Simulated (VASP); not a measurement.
# FeI2 (P-3m1) in VASP: a series of runs

Runs on FeI2. Level: PBEsol. Tasks: single point.

Everything below comes from runs of VASP 6.6.1. Logs are shortened: lines on timing, memory, paths and dates and some standing lists are left out, and cuts for length are marked.

## 1. The cell of the first run

The structure is trigonal, space group P-3m1 (No. 164). Conventional cell: a = 3.865 Å, b = 3.865 Å, c = 6.563 Å, α = 90.00°, β = 90.00°, γ = 120.00°. Fe (site symmetry -3m) has 6 I at 2.75 Å within 3.6 Å. Within 3.6 Å of I (site symmetry 3m) lie 3 Fe at 2.75 Å.

## 2. Single point, PBEsol, collinear spin, ferromagnetic start (28.30 Å³/atom)

Input file INCAR:

```
PREC = Accurate ; ENCUT = 520
EDIFF = 1E-6 ; ISMEAR = 0
SIGMA = 0.1 ; LREAL = False
LASPH = True ; NELM = 150
ALGO = Normal ; ISIF = 2
LWAVE = False ; LCHARG = True
ISPIN = 2 ; MAGMOM = 3.73 0.19 0.19
LORBIT = 11 ; LMAXMIX = 4
GGA = PS ; LELF = True
LVHAR = True ; NBANDS = 22
```

Input file KPOINTS:

```
Automatic mesh
0
Gamma
  12 12 6
```

Input file POSCAR:

```
FeI2
1.0
    3.8646346119      0.0000000000      0.0000000000
   -1.9323173060      3.3468717503      0.0000000000
    0.0000000000      0.0000000000      6.5632111533
Fe I
1 2
Direct
    0.0000000000      0.0000000000      0.0000000000
    0.3333333333      0.6666666667      0.2450132452
    0.6666666667      0.3333333333      0.7549867548
```

Potentials or basis: VASP PAW PBE potentials, release 64 (Fe, I).

The run is started by

```
$ cat potpaw_PBE.64/Fe/POTCAR potpaw_PBE.64/I/POTCAR > POTCAR
$ mpirun -np 1 vasp_std > vasp.out
```

OUTCAR:

```text
PREC = Accurate
   ENCUT = 520
   EDIFF = 1E-6
   ISMEAR = 0
   LREAL = False
   LASPH = True
   NELM = 150
   ISIF = 2
   ISPIN = 2
   LORBIT = 11
   GGA = PS

 ion  position               nearest neighbor table
   1  0.000  0.000  0.000-   2 2.75   3 2.75   3 2.75   2 2.75   3 2.75   2 2.75
   2  0.333  0.667  0.245-   1 2.75   1 2.75   1 2.75
   3  0.667  0.333  0.755-   1 2.75   1 2.75   1 2.75

  LATTYP: Found a hexagonal cell.
 ALAT       =     3.8646346119
 C/A-ratio  =     1.6982746915

  Lattice vectors:

 A1 = (   3.8646346119,   0.0000000000,   0.0000000000)
 A2 = (  -1.9323173060,   3.3468717503,   0.0000000000)
 A3 = (   0.0000000000,   0.0000000000,   6.5632111533)

Analysis of symmetry for initial positions (statically):
=====================================================================
 Subroutine PRICEL returns:
 Original cell was already a primitive cell.

 Routine SETGRP: Setting up the symmetry group for a
 hexagonal supercell.

 Subroutine GETGRP returns: Found 12 space group operations
 (whereof 12 operations were pure point group operations)
 out of a pool of 24 trial point group operations.

The static configuration has the point symmetry D_3d.

Analysis of symmetry for dynamics (positions and initial velocities):
=====================================================================
 Subroutine PRICEL returns:
 Original cell was already a primitive cell.

 Routine SETGRP: Setting up the symmetry group for a
 hexagonal supercell.

 Subroutine GETGRP returns: Found 12 space group operations
 (whereof 12 operations were pure point group operations)
 out of a pool of 24 trial point group operations.

The dynamic configuration has the point symmetry D_3d.

Analysis of structural, dynamic, and magnetic symmetry:
=====================================================================
 Subroutine PRICEL returns:
 Original cell was already a primitive cell.

 Routine SETGRP: Setting up the symmetry group for a
 hexagonal supercell.

 Subroutine GETGRP returns: Found 12 space group operations
 (whereof 12 operations were pure point group operations)
 out of a pool of 24 trial point group operations.

The overall configuration has the point symmetry D_3d.

 Subroutine INISYM returns: Found 12 space group operations
 (whereof 12 operations are pure point group operations),
 and found     1 'primitive' translations

----------------------------------------------------------------------------------------

                                     Primitive cell

  volume of cell :      84.8914

  direct lattice vectors                    reciprocal lattice vectors
     3.864634612  0.000000000  0.000000000     0.258756674  0.149393236  0.000000000
    -1.932317306  3.346871750  0.000000000     0.000000000  0.298786471  0.000000000
     0.000000000  0.000000000  6.563211153     0.000000000  0.000000000  0.152364441

  length of vectors
     3.864634612  3.864634612  6.563211153     0.298786471  0.298786471  0.152364441

  position of ions in fractional coordinates (direct lattice)
     0.000000000  0.000000000  0.000000000
     0.333333333  0.666666667  0.245013245
     0.666666667  0.333333333  0.754986755

  ion indices of the primitive-cell ions
   primitive index   ion index
                 1           1
                 2           2
                 3           3

----------------------------------------------------------------------------------------

 KPOINTS: Automatic mesh

Automatic generation of k-mesh.
 Grid dimensions read from file:
 generate k-points for:   12   12    6

 Generating k-lattice:

  Cartesian coordinates                     Fractional coordinates (reciprocal lattice)
     0.021563056  0.012449436  0.000000000     0.083333333  0.000000000  0.000000000
     0.000000000  0.024898873  0.000000000     0.000000000  0.083333333  0.000000000
     0.000000000  0.000000000  0.025394074     0.000000000  0.000000000  0.166666667

  Length of vectors
     0.024898873  0.024898873  0.025394074

  Shift w.r.t. Gamma in fractional coordinates (k-lattice)
     0.000000000  0.000000000  0.000000000

 Subroutine IBZKPT returns following result:
 ===========================================

 Found    100 irreducible k-points:

 Following reciprocal coordinates:
            Coordinates               Weight
  0.000000  0.000000  0.000000      1.000000
  0.083333 -0.000000  0.000000      6.000000
  0.166667 -0.000000  0.000000      6.000000
  0.250000 -0.000000  0.000000      6.000000
  0.333333 -0.000000  0.000000      6.000000
  0.416667 -0.000000  0.000000      6.000000
[... 16 lines left out ...]
  0.166667 -0.000000  0.166667      6.000000
  0.000000  0.166667  0.166667      6.000000
 [... further k-points ...]
   k-points           NKPTS =    100   k-points in BZ     NKDIM =    100   number of bands    NBANDS=     22
   number of dos      NEDOS =    301   number of ions     NIONS =      3
   total plane-waves  NPLWV =  45000
[... 31 lines left out ...]
   EFERMI_NEDOS =   21; number of points for ismear=-14 and -15
   IALGO  =     38    algorithm
   IMIX   =      4    mixing-type and parameters
     AMIX     =   0.40;   BMIX     =  1.00
     AMIX_MAG =   1.60;   BMIX_MAG =  1.00
  volume/ion in A,a.u.               =      28.30       190.96
  Fermi-wavevector in a.u.,A,eV,Ry     =   1.043745  1.972392 14.822238  1.089404
  Thomas-Fermi vector in A             =   2.178468
   LORBIT       =     11    0 simple, 1 ext, 2 COOP (PROOUT), +10 PAW based schemes
   GGA     = PS    functional components
   LHFCALC =     F    Hartree Fock is set to
   AEXX    =    0.0000 exact exchange contribution
   IVDW    =     0    specifies the selected vdW correction
   LEPSILON=     F    determine dielectric tensor
   LRPA    =     F    only Hartree local field effects (RPA)
 spin polarized calculation
 Gauss-broadening in eV      SIGMA  =   0.10
  energy-cutoff  :      520.00
  volume of cell :       84.89
 maximum number of plane-waves:      2307
 NGX is ok and might be reduce to    30
   NGX = 15   NGY = 15   NGZ = 25

 number of electron      22.0000002 magnetization       3.9950567

 Free energy of the ion-electron system (eV)
  ---------------------------------------------------
  ext. energy  EPLUGINS =         0.00000000
  ---------------------------------------------------
  free energy    TOTEN  =       -12.57691000 eV

  energy without entropy =      -12.56533157  energy(sigma->0) =      -12.57112078

 E-fermi :   5.1296     XC(G=0):  -9.5314

 val. band max:        5.1141725075   @ k =   0.0833   0.0833   0.0000
 cond. band min:       5.1299295046   @ k =   0.2500   0.2500   0.3333
 fundamental gap:      0.0157569972
 Fermi energy:         5.1295697138

 spin component 1

 k-point     1 :       0.0000    0.0000    0.0000
  band No.  band energies     occupation
      1      -9.1118      1.00000
      2      -8.0514      1.00000
      3      -0.8704      1.00000
      4       0.9438      1.00000
      5       0.9438      1.00000
      6       2.0755      1.00000
[... 14 lines left out ...]
     21      14.9330      0.00000
     22      14.9616      0.00000
[... 552 lines left out ...]
  band No.  band energies     occupation
      1      -8.8521      1.00000
      2      -8.0039      1.00000
      3      -0.4333      1.00000
      4       0.7519      1.00000
      5       0.9839      1.00000
      6       1.6548      1.00000
[... 14 lines left out ...]
     21      13.5895      0.00000
     22      14.5059      0.00000

 [... further k-points ...]

 spin component 2

 k-point     1 :       0.0000    0.0000    0.0000
  band No.  band energies     occupation
      1      -8.9057      1.00000
      2      -7.8612      1.00000
      3      -0.4907      1.00000
      4       2.6795      1.00000
      5       2.6795      1.00000
      6       4.0797      1.00000
[... 14 lines left out ...]
     21      15.3293      0.00000
     22      15.4255      0.00000
[... 552 lines left out ...]
  band No.  band energies     occupation
      1      -8.6478      1.00000
      2      -7.8087      1.00000
      3      -0.0363      1.00000
      4       1.9950      1.00000
      5       2.5511      1.00000
      6       2.6133      1.00000
[... 14 lines left out ...]
     21      13.9714      0.00000
     22      14.9309      0.00000

 [... further k-points ...]

------------------------ aborting loop because EDIFF is reached ----------------------------------------

  FORCE on cell =-STRESS in cart. coord.  units (eV):
  Direction    XX          YY          ZZ          XY          YZ          ZX
  --------------------------------------------------------------------------------------
  -------------------------------------------------------------------------------------
  Total        0.5775337      0.5775337      0.5618947     -0.0000000      0.0000000     -0.0000000
  in kB       10.8999377     10.8999377     10.6047792     -0.0000000      0.0000000     -0.0000000
  external PRESSURE =      10.8015516 kB  Pullay stress =       0.0000000 kB

 VOLUME and BASIS-vectors are now :
 -----------------------------------------------------------------------------
  energy-cutoff  :      520.00
  volume of cell :       84.89
      direct lattice vectors                 reciprocal lattice vectors
     3.864634612  0.000000000  0.000000000     0.258756674  0.149393236  0.000000000
    -1.932317306  3.346871750  0.000000000     0.000000000  0.298786471  0.000000000
     0.000000000  0.000000000  6.563211153     0.000000000  0.000000000  0.152364441

 POSITION                                       TOTAL-FORCE (eV/Angst)
 -----------------------------------------------------------------------------------
      0.00000      0.00000      0.00000         0.000000      0.000000      0.000000
     -0.00000      2.23125      1.60807         0.000000      0.000000      0.003203
      1.93232      1.11562      4.95514        -0.000000      0.000000     -0.003203
 -----------------------------------------------------------------------------------
    total drift:                                0.000000     -0.000000     -0.000000

  FREE ENERGIE OF THE ION-ELECTRON SYSTEM (eV)
  ---------------------------------------------------
  free  energy   TOTEN  =       -12.5769099979 eV

  energy  without entropy=      -12.5653315662  energy(sigma->0) =      -12.57112078

 total charge

# of ion       s       p       d       tot
------------------------------------------
    1        0.314   0.323   6.102   6.740
    2        1.513   2.756   0.036   4.305
    3        1.513   2.756   0.036   4.305
--------------------------------------------------
tot          3.340   5.835   6.175  15.350

 magnetization (x)

# of ion       s       p       d       tot
------------------------------------------
    1        0.024   0.023   3.295   3.342
    2        0.012   0.173   0.002   0.187
    3        0.012   0.173   0.002   0.187
--------------------------------------------------
tot          0.048   0.369   3.299   3.717
```

Wall time 14 min (1 thread of Intel Xeon 8259CL, shared host); peak memory 0.44 GiB.

What came out:

| Item | Value |
| --- | --- |
| Free energy | -12.5769 eV |
| Pressure | 1.1 GPa |
| Largest force | 0.003 eV/Å |
| Band gap on the k mesh | zero (filled and empty bands overlap) |
| Net moment | 4.00 μB per cell |
| Site moments | Fe +3.34; I +0.19 μB |
| Valence electrons inside the program's atomic spheres | Fe 6.74; I 4.30 |

Forces on the atoms (eV/Å):
```
Fe   0.000  0.000  0.000
I    0.000  0.000  0.003
I    0.000  0.000 -0.003
```

Levels at points of the mesh, in eV from the Fermi level:
Spin up:
```
           k point  band 10  band 11  band 12  band 13  band 14  band 15  band 16  band 17
(0.00, 0.00, 0.00)    -1.05    -1.05    -0.24    -0.24     3.27     3.94     6.11     6.11
(0.50, 0.00, 0.00)    -2.79    -2.72    -1.05    -0.30     2.83     4.31     4.79     6.10
(0.00, 0.00, 0.50)    -1.20    -1.20    -0.06    -0.06     4.17     4.72     5.88     5.88
(0.50, 0.00, 0.50)    -2.64    -2.53    -0.70    -0.66     2.42     3.82     4.66     5.50
```
Spin down:
| k point | band 7 | band 8 | band 9 | band 10 | band 11 | band 12 |
| --- | --- | --- | --- | --- | --- | --- |
| (0.00, 0.00, 0.00) | -0.83 | -0.83 | -0.29 | -0.29 | -0.03 | 1.53 |
| (0.50, 0.00, 0.00) | -2.56 | -2.50 | -0.47 | 0.16 | 0.33 | 1.24 |
| (0.00, 0.00, 0.50) | -0.98 | -0.98 | -0.30 | -0.30 | 0.12 | 1.68 |
| (0.50, 0.00, 0.50) | -2.42 | -2.30 | -0.52 | 0.16 | 0.33 | 1.28 |

Caveat: the PAW data sets were made with another functional, which shifts forces and pressure a little; spin-orbit coupling is left out, which moves the levels of the heavy elements; this functional lacks dispersion, which binds layers or chains, so the pressure and a relaxed spacing across them are unreliable; semilocal functionals often make such compounds metallic where correlation or magnetic order opens a gap, which also shifts bond lengths.

## 3. Single point, PBEsol, collinear spin, ferromagnetic start (29.20 Å³/atom)

This run uses another cell than the first one, of 29.20 Å³/atom.

Input file INCAR:

```
PREC = Accurate
ENCUT = 520
EDIFF = 1E-7
ISMEAR = 0
SIGMA = 0.1
LREAL = F
LASPH = T
NELM = 150
ALGO = Normal
ISIF = 2
LWAVE = F
LCHARG = F
ISPIN = 2
MAGMOM = 3.73 0.19 0.19
LORBIT = 11
LMAXMIX = 4
GGA = PS
NBANDS = 22
```

KPOINTS is that of step 2.

Input file POSCAR:

```
FeI2
1.0
    3.8848784477      0.0000000000      0.0000000000
   -1.9424392238      3.3644034264      0.0000000000
    0.0000000000      0.0000000000      6.7022753472
Fe I
1 2
Direct
    0.0000000000      0.0000000000      0.0000000000
    0.3333333333      0.6666666667      0.2398711129
    0.6666666667      0.3333333333      0.7601288871
```

Potentials or basis: VASP PAW PBE potentials, release 64 (Fe, I).

The run is started by

```
$ cat potpaw_PBE.64/Fe/POTCAR potpaw_PBE.64/I/POTCAR > POTCAR
$ mpirun -np 1 vasp_std > vasp.out
```

Wall time 16 min (1 thread of Intel Xeon 8259CL, shared host); peak memory 0.45 GiB.

It converged, with:

```
Free energy                                           : -12.5897 eV
Pressure                                              : 0.5 GPa
Band gap on the k mesh                                : zero (filled and empty bands overlap)
Net moment                                            : 4.00 μB per cell
Site moments                                          : Fe +3.35; I +0.18 μB
Valence electrons inside the program's atomic spheres : Fe 6.72; I 4.30
```

Stress tensor (GPa, compression positive):
```
0.50 0.00 0.00
0.00 0.50 0.00
0.00 0.00 0.43
```

Levels at points of the mesh, in eV from the Fermi level:
Spin up:
```
           k point  band 10  band 11  band 12  band 13  band 14  band 15  band 16  band 17
(0.00, 0.00, 0.00)    -1.08    -1.08    -0.24    -0.24     3.16     3.94     6.07     6.07
(0.50, 0.00, 0.00)    -2.74    -2.74    -1.02    -0.35     2.76     4.29     4.86     6.16
(0.00, 0.00, 0.50)    -1.20    -1.20    -0.11    -0.11     4.12     4.57     5.88     5.88
(0.50, 0.00, 0.50)    -2.68    -2.55    -0.73    -0.64     2.39     3.87     4.70     5.44
```
Spin down:
| k point | band 7 | band 8 | band 9 | band 10 | band 11 | band 12 |
| --- | --- | --- | --- | --- | --- | --- |
| (0.00, 0.00, 0.00) | -0.86 | -0.86 | -0.29 | -0.29 | 0.00 | 1.53 |
| (0.50, 0.00, 0.00) | -2.52 | -2.50 | -0.45 | 0.15 | 0.33 | 1.26 |
| (0.00, 0.00, 0.50) | -0.98 | -0.98 | -0.29 | -0.29 | 0.12 | 1.65 |
| (0.50, 0.00, 0.50) | -2.46 | -2.32 | -0.50 | 0.15 | 0.33 | 1.29 |

Caveat: the PAW data sets were made with another functional, which shifts forces and pressure a little; spin-orbit coupling is left out, which moves the levels of the heavy elements; this functional lacks dispersion, which binds layers or chains, so the pressure and a relaxed spacing across them are unreliable; semilocal functionals often make such compounds metallic where correlation or magnetic order opens a gap, which also shifts bond lengths.

## 4. Single point, PBEsol, collinear spin, ferromagnetic start

This run uses another cell than the first one, of 30.10 Å³/atom.

INCAR, as its differences from that of step 3:

```diff
@@ -5,4 +5,4 @@
 SIGMA = 0.1
-LREAL = F
-LASPH = T
+LREAL = False
+LASPH = True
 NELM = 150
@@ -10,4 +10,4 @@
 ISIF = 2
-LWAVE = F
-LCHARG = F
+LWAVE = False
+LCHARG = False
 ISPIN = 2
```

Input file KPOINTS:

```
regular mesh
0
Gamma
  12 12 6
```

Input file POSCAR:

```
FeI2
1.0
    3.9037539885      0.0000000000      0.0000000000
   -1.9518769942      3.3807501242      0.0000000000
    0.0000000000      0.0000000000      6.8429051372
Fe I
1 2
Direct
    0.0000000000      0.0000000000      0.0000000000
    0.3333333333      0.6666666667      0.2344200041
    0.6666666667      0.3333333333      0.7655799959
```

The run is started by

```
$ cat potpaw_PBE.64/Fe/POTCAR potpaw_PBE.64/I/POTCAR > POTCAR
$ mpirun -np 1 vasp_std > vasp.out
```

It took 14 min on 1 thread of Intel Xeon 8481C, shared host; peak memory 0.46 GiB.

It converged, with:

* Free energy: -12.5934 eV
* Pressure: 0.0 GPa
* Largest force: 0.005 eV/Å
* Band gap on the k mesh: zero (filled and empty bands overlap)
* Net moment: 4.00 μB per cell
* Site moments: Fe +3.36; I +0.18 μB
* Valence electrons inside the program's atomic spheres: Fe 6.71; I 4.30

Forces in eV/Å, atoms in the order of the input:
```
Fe   0.000  0.000  0.000
I    0.000  0.000  0.005
I    0.000  0.000 -0.005
```

Levels at points of the mesh, in eV from the Fermi level:
Spin up:
| k point | band 9 | band 10 | band 11 | band 12 | band 13 | band 14 | band 15 | band 16 | band 17 | band 18 |
| --- | --- | --- | --- | --- | --- | --- | --- | --- | --- | --- |
| (0.00, 0.00, 0.00) | -1.46 | -1.11 | -1.11 | -0.25 | -0.25 | 3.07 | 3.93 | 6.02 | 6.02 | 7.05 |
| (0.50, 0.00, 0.00) | -2.93 | -2.75 | -2.72 | -0.98 | -0.39 | 2.70 | 4.28 | 4.93 | 6.22 | 6.93 |
| (0.00, 0.00, 0.50) | -2.75 | -1.20 | -1.20 | -0.15 | -0.15 | 4.07 | 4.44 | 5.86 | 5.86 | 7.03 |
| (0.50, 0.00, 0.50) | -2.79 | -2.71 | -2.57 | -0.75 | -0.62 | 2.38 | 3.93 | 4.74 | 5.40 | 7.11 |
Spin down:
| k point | band 7 | band 8 | band 9 | band 10 | band 11 | band 12 |
| --- | --- | --- | --- | --- | --- | --- |
| (0.00, 0.00, 0.00) | -0.90 | -0.90 | -0.29 | -0.29 | 0.02 | 1.53 |
| (0.50, 0.00, 0.00) | -2.50 | -2.50 | -0.44 | 0.15 | 0.33 | 1.28 |
| (0.00, 0.00, 0.50) | -0.98 | -0.98 | -0.29 | -0.29 | 0.13 | 1.62 |
| (0.50, 0.00, 0.50) | -2.50 | -2.35 | -0.48 | 0.15 | 0.33 | 1.30 |

Caveat: the PAW data sets were made with another functional, which shifts forces and pressure a little; spin-orbit coupling is left out, which moves the levels of the heavy elements; this functional lacks dispersion, which binds layers or chains, so the pressure and a relaxed spacing across them are unreliable; semilocal functionals often make such compounds metallic where correlation or magnetic order opens a gap, which also shifts bond lengths.

## 5. Overview

```csv
cell,gap on the mesh (eV),pressure (GPa),moment (μB)
"a = 3.865, b = 3.865, c = 6.563 Å, angles 90.0, 90.0, 120.0°, 3 atoms, atomic positions A",none,1.1,4.00
"a = 3.885, b = 3.885, c = 6.702 Å, angles 90.0, 90.0, 120.0°, 3 atoms, atomic positions B",none,0.5,4.00
"a = 3.904, b = 3.904, c = 6.843 Å, angles 90.0, 90.0, 120.0°, 3 atoms, atomic positions C",none,0.0,4.00
```

Alike in all rows: task single point; level PBEsol; potentials or basis VASP PAW PBE potentials, release 64 (Fe, I); spin collinear, ferromagnetic start; k mesh 12 × 12 × 6; cutoff (eV) 520; smearing gaussian 0.1 eV.

Caveats: the PAW data sets were made with another functional, which shifts forces and pressure a little; spin-orbit coupling is left out, which moves the levels of the heavy elements; this functional lacks dispersion, which binds layers or chains, so the pressure and a relaxed spacing across them are unreliable; semilocal functionals often make such compounds metallic where correlation or magnetic order opens a gap, which also shifts bond lengths.

Absolute energies hang on the potentials; compare differences alone.

The gap in the log of VASP goes by the Fermi energy; the results here count the filled bands.